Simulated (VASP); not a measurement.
# LiHPd (P4/mmm) in VASP: further runs

Runs on LiHPd. Level: r2SCAN. Tasks: single point.

Everything below comes from runs of VASP 6.6.1. Logs are shortened: lines on timing, memory, paths and dates and some standing lists are left out, and cuts for length are marked.

## Step 1: The structure

The structure is tetragonal, space group P4/mmm (No. 123). The conventional cell has a = 2.779 Å, b = 2.779 Å, c = 3.904 Å, α = 90.00°, β = 90.00°, γ = 90.00°. Li (site symmetry 4/mmm) is surrounded by 2 H at 1.95 Å. Around H (site symmetry 4/mmm) lie 2 Li at 1.95 Å and 4 Pd at 1.97 Å. Pd (site symmetry 4/mmm) has 4 H at 1.97 Å as nearest neighbours.

The cell comes from a database or a generator and needn't be the stable form of this composition.

## Step 2: Single point, r2SCAN

POSCAR reads:

```
LiHPd
1.0
    2.7794667000      0.0000000000      0.0000000000
    0.0000000000      2.7794667000      0.0000000000
    0.0000000000      0.0000000000      3.9043154300
Li H Pd
1 1 1
Direct
    0.5000000000      0.5000000000      0.5000000000
    0.5000000000      0.5000000000      0.0000000000
    0.0000000000      0.0000000000      0.0000000000
```

INCAR.step1 reads:

```
SYSTEM = LiHPd
ALGO = Normal
EDIFF = 1E-4
ENCUT = 520
GGA = PE
ISMEAR = 0
LASPH = .True.
LCHARG = .False.
LREAL = .False.
LWAVE = .True.
NBANDS = 14
NELM = 60
PREC = Accurate
SIGMA = 0.1
```

INCAR.step2 reads:

```
SYSTEM = LiHPd
ALGO = Normal
EDIFF = 1E-7
ENCUT = 520
ISIF = 2
ISMEAR = 0
ISTART = 1
LASPH = .True.
LCHARG = .False.
LMIXTAU = .True.
LREAL = .False.
LWAVE = .False.
METAGGA = R2SCAN
NBANDS = 14
NELM = 60
PREC = Accurate
SIGMA = 0.1
```

KPOINTS reads:

```
k-points
0
Gamma
  10 10 8
  0 0 0
```

Potentials or basis: VASP PAW PBE potentials, release 64 (Li_sv, H, Pd).

Run with:

```sh
> cat potpaw_PBE.64/Li_sv/POTCAR potpaw_PBE.64/H/POTCAR potpaw_PBE.64/Pd/POTCAR > POTCAR
> cp INCAR.step1 INCAR
> mpirun -np 1 vasp_std > vasp.out
> cp INCAR.step2 INCAR
> mpirun -np 1 vasp_std > vasp.out
```

OUTCAR:

```text
SYSTEM = LiHPd
   EDIFF = 1E-7
   ENCUT = 520
   ISIF = 2
   ISMEAR = 0
   ISTART = 1
   LASPH = .True.
   LREAL = .False.
   METAGGA = R2SCAN
   NELM = 60
   PREC = Accurate

 ion  position               nearest neighbor table
   1  0.500  0.500  0.500-   3 2.77   3 2.77   3 2.77   3 2.77   3 2.77   3 2.77   3 2.77   3 2.77

   2  0.500  0.500  0.000-   3 1.97   3 1.97   3 1.97   3 1.97
   3  0.000  0.000  0.000-   2 1.97   2 1.97   2 1.97   2 1.97   1 2.77   1 2.77   1 2.77   1 2.77
                             1 2.77   1 2.77   1 2.77   1 2.77

  LATTYP: Found a simple tetragonal cell.
 ALAT       =     2.7794667000
 C/A-ratio  =     1.4046994807

  Lattice vectors:

 A1 = (   2.7794667000,   0.0000000000,   0.0000000000)
 A2 = (   0.0000000000,   2.7794667000,   0.0000000000)
 A3 = (   0.0000000000,   0.0000000000,   3.9043154300)

Analysis of symmetry for initial positions (statically):
=====================================================================
 Subroutine PRICEL returns:
 Original cell was already a primitive cell.

 Routine SETGRP: Setting up the symmetry group for a
 simple tetragonal supercell.

 Subroutine GETGRP returns: Found 16 space group operations
 (whereof 16 operations were pure point group operations)
 out of a pool of 16 trial point group operations.

The static configuration has the point symmetry D_4h.

Analysis of symmetry for dynamics (positions and initial velocities):
=====================================================================
 Subroutine PRICEL returns:
 Original cell was already a primitive cell.

 Routine SETGRP: Setting up the symmetry group for a
 simple tetragonal supercell.

 Subroutine GETGRP returns: Found 16 space group operations
 (whereof 16 operations were pure point group operations)
 out of a pool of 16 trial point group operations.

The dynamic configuration has the point symmetry D_4h.

 Subroutine INISYM returns: Found 16 space group operations
 (whereof 16 operations are pure point group operations),
 and found     1 'primitive' translations

----------------------------------------------------------------------------------------

                                     Primitive cell

  volume of cell :      30.1625

  direct lattice vectors                    reciprocal lattice vectors
     2.779466700  0.000000000  0.000000000     0.359781249  0.000000000  0.000000000
     0.000000000  2.779466700  0.000000000     0.000000000  0.359781249  0.000000000
     0.000000000  0.000000000  3.904315430     0.000000000  0.000000000  0.256126847

  length of vectors
     2.779466700  2.779466700  3.904315430     0.359781249  0.359781249  0.256126847

  position of ions in fractional coordinates (direct lattice)
     0.500000000  0.500000000  0.500000000
     0.500000000  0.500000000  0.000000000
     0.000000000  0.000000000  0.000000000

  ion indices of the primitive-cell ions
   primitive index   ion index
                 1           1
                 2           2
                 3           3

----------------------------------------------------------------------------------------

 KPOINTS: k-points

Automatic generation of k-mesh.
 Grid dimensions read from file:
 generate k-points for:   10   10    8

 Generating k-lattice:

  Cartesian coordinates                     Fractional coordinates (reciprocal lattice)
     0.035978125  0.000000000  0.000000000     0.100000000  0.000000000  0.000000000
     0.000000000  0.035978125  0.000000000     0.000000000  0.100000000  0.000000000
     0.000000000  0.000000000  0.032015856     0.000000000  0.000000000  0.125000000

  Length of vectors
     0.035978125  0.035978125  0.032015856

  Shift w.r.t. Gamma in fractional coordinates (k-lattice)
     0.000000000  0.000000000  0.000000000

 Subroutine IBZKPT returns following result:
 ===========================================

 Found    105 irreducible k-points:

 Following reciprocal coordinates:
            Coordinates               Weight
  0.000000  0.000000  0.000000      1.000000
  0.100000  0.000000  0.000000      4.000000
  0.200000  0.000000  0.000000      4.000000
  0.300000  0.000000  0.000000      4.000000
  0.400000  0.000000  0.000000      4.000000
  0.500000  0.000000  0.000000      2.000000
[... 16 lines left out ...]
  0.100000  0.000000  0.125000      8.000000
  0.200000  0.000000  0.125000      8.000000
 [... further k-points ...]
   k-points           NKPTS =    105   k-points in BZ     NKDIM =    105   number of bands    NBANDS=     14
   number of dos      NEDOS =    301   number of ions     NIONS =      3
   total plane-waves  NPLWV =  17280
   dimension x,y,z NGX =    24 NGY =   24 NGZ =   30
   dimension x,y,z NGXF=    48 NGYF=   48 NGZF=   60
   ions per type =               1   1   1
   NGX,Y,Z   is equivalent  to a cutoff of  14.35, 14.35, 12.77 a.u.
   NGXF,Y,Z  is equivalent  to a cutoff of  28.71, 28.71, 25.55 a.u.
 SYSTEM =  LiHPd
   PREC   = accura    normal or accurate (medium, high low for compatibility)
   ISTART =      1    job   : 0-new  1-cont  2-samecut
   ICHARG =      0    charge: 1-file 2-atom 10-const
   ISPIN  =      1    spin polarized calculation?
   LNONCOLLINEAR =      F non collinear calculations
   LSORBIT =      F    spin-orbit coupling
   LASPH  =      T    aspherical Exc in radial PAW
   ENCUT  =  520.0 eV  38.22 Ry    6.18 a.u.   5.17  5.17  7.26*2*pi/ulx,y,z
   NELM   =     60;   NELMIN=  2; NELMDL=  0     # of ELM steps
   EDIFF  = 0.1E-06   stopping-criterion for ELM
   LREAL  =      F    real-space projection
   EDIFFG = 0.1E-05   stopping-criterion for IOM
   NSW    =      0    number of steps for IOM
   IBRION =     -1    ionic relax: 0-MD 1-quasi-New 2-CG
   NFREE  =      0    steps in history (QN), initial steepest desc. (CG)
   ISIF   =      2    stress and relaxation
   ISYM   =      2    0-nonsym 1-usesym 2-fastsym
   POTIM  = 0.5000    time-step for ionic-motion
   TEBEG  =    0.0;   TEEND  =   0.0 temperature during run
   PSTRESS=    0.0 pullay stress
   NELECT =      14.0000    total number of electrons
   NUPDOWN=      -1.0000    fix difference up-down
   EMIN   =  10.00;   EMAX   =-10.00  energy-range for DOS
   EFERMI =   0.00;   METHOD = LEGACY
   ISMEAR =     0;   SIGMA  =   0.10  broadening in eV -4-tet -1-fermi 0-gaus
   EFERMI_NEDOS =   21; number of points for ismear=-14 and -15
   IALGO  =     38    algorithm
   IMIX   =      4    mixing-type and parameters
     AMIX     =   0.40;   BMIX     =  1.00
     AMIX_MAG =   1.60;   BMIX_MAG =  1.00
  volume/ion in A,a.u.               =      10.05        67.85
  Fermi-wavevector in a.u.,A,eV,Ry     =   1.267540  2.395303 21.859893  1.606657
  Thomas-Fermi vector in A             =   2.400682
   LORBIT       =      0    0 simple, 1 ext, 2 COOP (PROOUT), +10 PAW based schemes
   METAGGA = R2SCAN    functional components
   LHFCALC =     F    Hartree Fock is set to
   AEXX    =    0.0000 exact exchange contribution
   IVDW    =     0    specifies the selected vdW correction
   LEPSILON=     F    determine dielectric tensor
   LRPA    =     F    only Hartree local field effects (RPA)
 non-spin polarized calculation
 Gauss-broadening in eV      SIGMA  =   0.10
  energy-cutoff  :      520.00
  volume of cell :       30.16
 maximum number of plane-waves:       830
 NGX is ok and might be reduce to    24
   NGX = 11   NGY = 11   NGZ = 15

 number of electron      14.0000009 magnetization

 Free energy of the ion-electron system (eV)
  ---------------------------------------------------
  ext. energy  EPLUGINS =         0.00000000
  ---------------------------------------------------
  free energy    TOTEN  =       -30.02360059 eV

  energy without entropy =      -30.02156690  energy(sigma->0) =      -30.02258375

 E-fermi :   6.4060     XC(G=0): -11.6474

 val. band max:        6.4059384616   @ k =   0.3000   0.0000   0.3750
 cond. band min:       6.4955537432   @ k =   0.5000   0.3000   0.1250
 fundamental gap:      0.0896152816
 Fermi energy:         6.4060203847

 k-point     1 :       0.0000    0.0000    0.0000
  band No.  band energies     occupation
      1     -41.3010      2.00000
      2      -3.4346      2.00000
      3       1.2893      2.00000
      4       1.7793      2.00000
      5       4.1542      2.00000
      6       4.1542      2.00000
      7       4.6234      2.00000
      8       7.9110      0.00000
      9      12.0681      0.00000
     10      17.2948      0.00000
     11      17.2948      0.00000
     12      21.8734      0.00000
     13      22.2580      0.00000
     14      26.2131      0.00000

 k-point     2 :       0.1000    0.0000    0.0000
  band No.  band energies     occupation
      1     -41.2993      2.00000
      2      -3.2073      2.00000
      3       1.4052      2.00000
      4       1.8408      2.00000
      5       3.8128      2.00000
      6       4.1724      2.00000
      7       4.4641      2.00000
      8       8.4154      0.00000
      9      11.6505      0.00000
     10      16.2772      0.00000
     11      17.6332      0.00000
     12      21.1502      0.00000
     13      23.8064      0.00000
     14      25.2709      0.00000
[... 343 lines left out ...]
      1     -41.2991      2.00000
      2      -3.1905      2.00000
      3       1.4113      2.00000
      4       1.9572      2.00000
      5       3.7908      2.00000
      6       4.1524      2.00000
      7       4.4654      2.00000
      8       7.7402      0.00000
      9      12.4147      0.00000
     10      16.5099      0.00000
     11      17.8600      0.00000
     12      20.6775      0.00000
     13      23.3930      0.00000
     14      25.2380      0.00000

 k-point    24 :       0.2000    0.0000    0.1250
  band No.  band energies     occupation
      1     -41.2945      2.00000
      2      -2.5367      2.00000
      3       1.7002      2.00000
      4       2.1087      2.00000
      5       3.1286      2.00000
      6       4.0752      2.00000
      7       4.2033      2.00000
      8       8.5267      0.00000
      9      11.4209      0.00000
     10      15.3353      0.00000
     11      18.7769      0.00000
     12      19.0101      0.00000
     13      23.3803      0.00000
     14      25.5847      0.00000

 [... further k-points ...]

------------------------ aborting loop because EDIFF is reached ----------------------------------------

  FORCE on cell =-STRESS in cart. coord.  units (eV):
  Direction    XX          YY          ZZ          XY          YZ          ZX
  --------------------------------------------------------------------------------------
  -------------------------------------------------------------------------------------
  Total       -0.0835910     -0.0835910      0.0396032      0.0000000      0.0000000      0.0000000
  in kB       -4.4401959     -4.4401959      2.1036480      0.0000000      0.0000000      0.0000000
  external PRESSURE =      -2.2589146 kB  Pullay stress =       0.0000000 kB

 VOLUME and BASIS-vectors are now :
 -----------------------------------------------------------------------------
  energy-cutoff  :      520.00
  volume of cell :       30.16
      direct lattice vectors                 reciprocal lattice vectors
     2.779466700  0.000000000  0.000000000     0.359781249  0.000000000  0.000000000
     0.000000000  2.779466700  0.000000000     0.000000000  0.359781249  0.000000000
     0.000000000  0.000000000  3.904315430     0.000000000  0.000000000  0.256126847

 POSITION                                       TOTAL-FORCE (eV/Angst)
 -----------------------------------------------------------------------------------
      1.38973      1.38973      1.95216         0.000000      0.000000      0.000000
      1.38973      1.38973      0.00000         0.000000      0.000000      0.000000
      0.00000      0.00000      0.00000         0.000000      0.000000      0.000000
 -----------------------------------------------------------------------------------
    total drift:                                0.000000      0.000000      0.000000

  FREE ENERGIE OF THE ION-ELECTRON SYSTEM (eV)
  ---------------------------------------------------
  free  energy   TOTEN  =       -30.0236005905 eV

  energy  without entropy=      -30.0215669039  energy(sigma->0) =      -30.02258375
```

It took 3.2 min on 1 thread of AMD EPYC 7R43 (Zen 3), shared host; peak memory 0.15 GiB.

What came out:

| Property | Result |
| --- | --- |
| Free energy | -30.0236 eV |
| Band gap on the k mesh | none (metal or under the smearing width) |

Caveat: the cutoff is under 1.25 times the usual one of these potentials, so pressure, stress and relaxed cells hold a basis-set (Pulay) error; the PAW data sets were made with another functional, which shifts forces and pressure a little.

(Continued in part 2 of 2.)
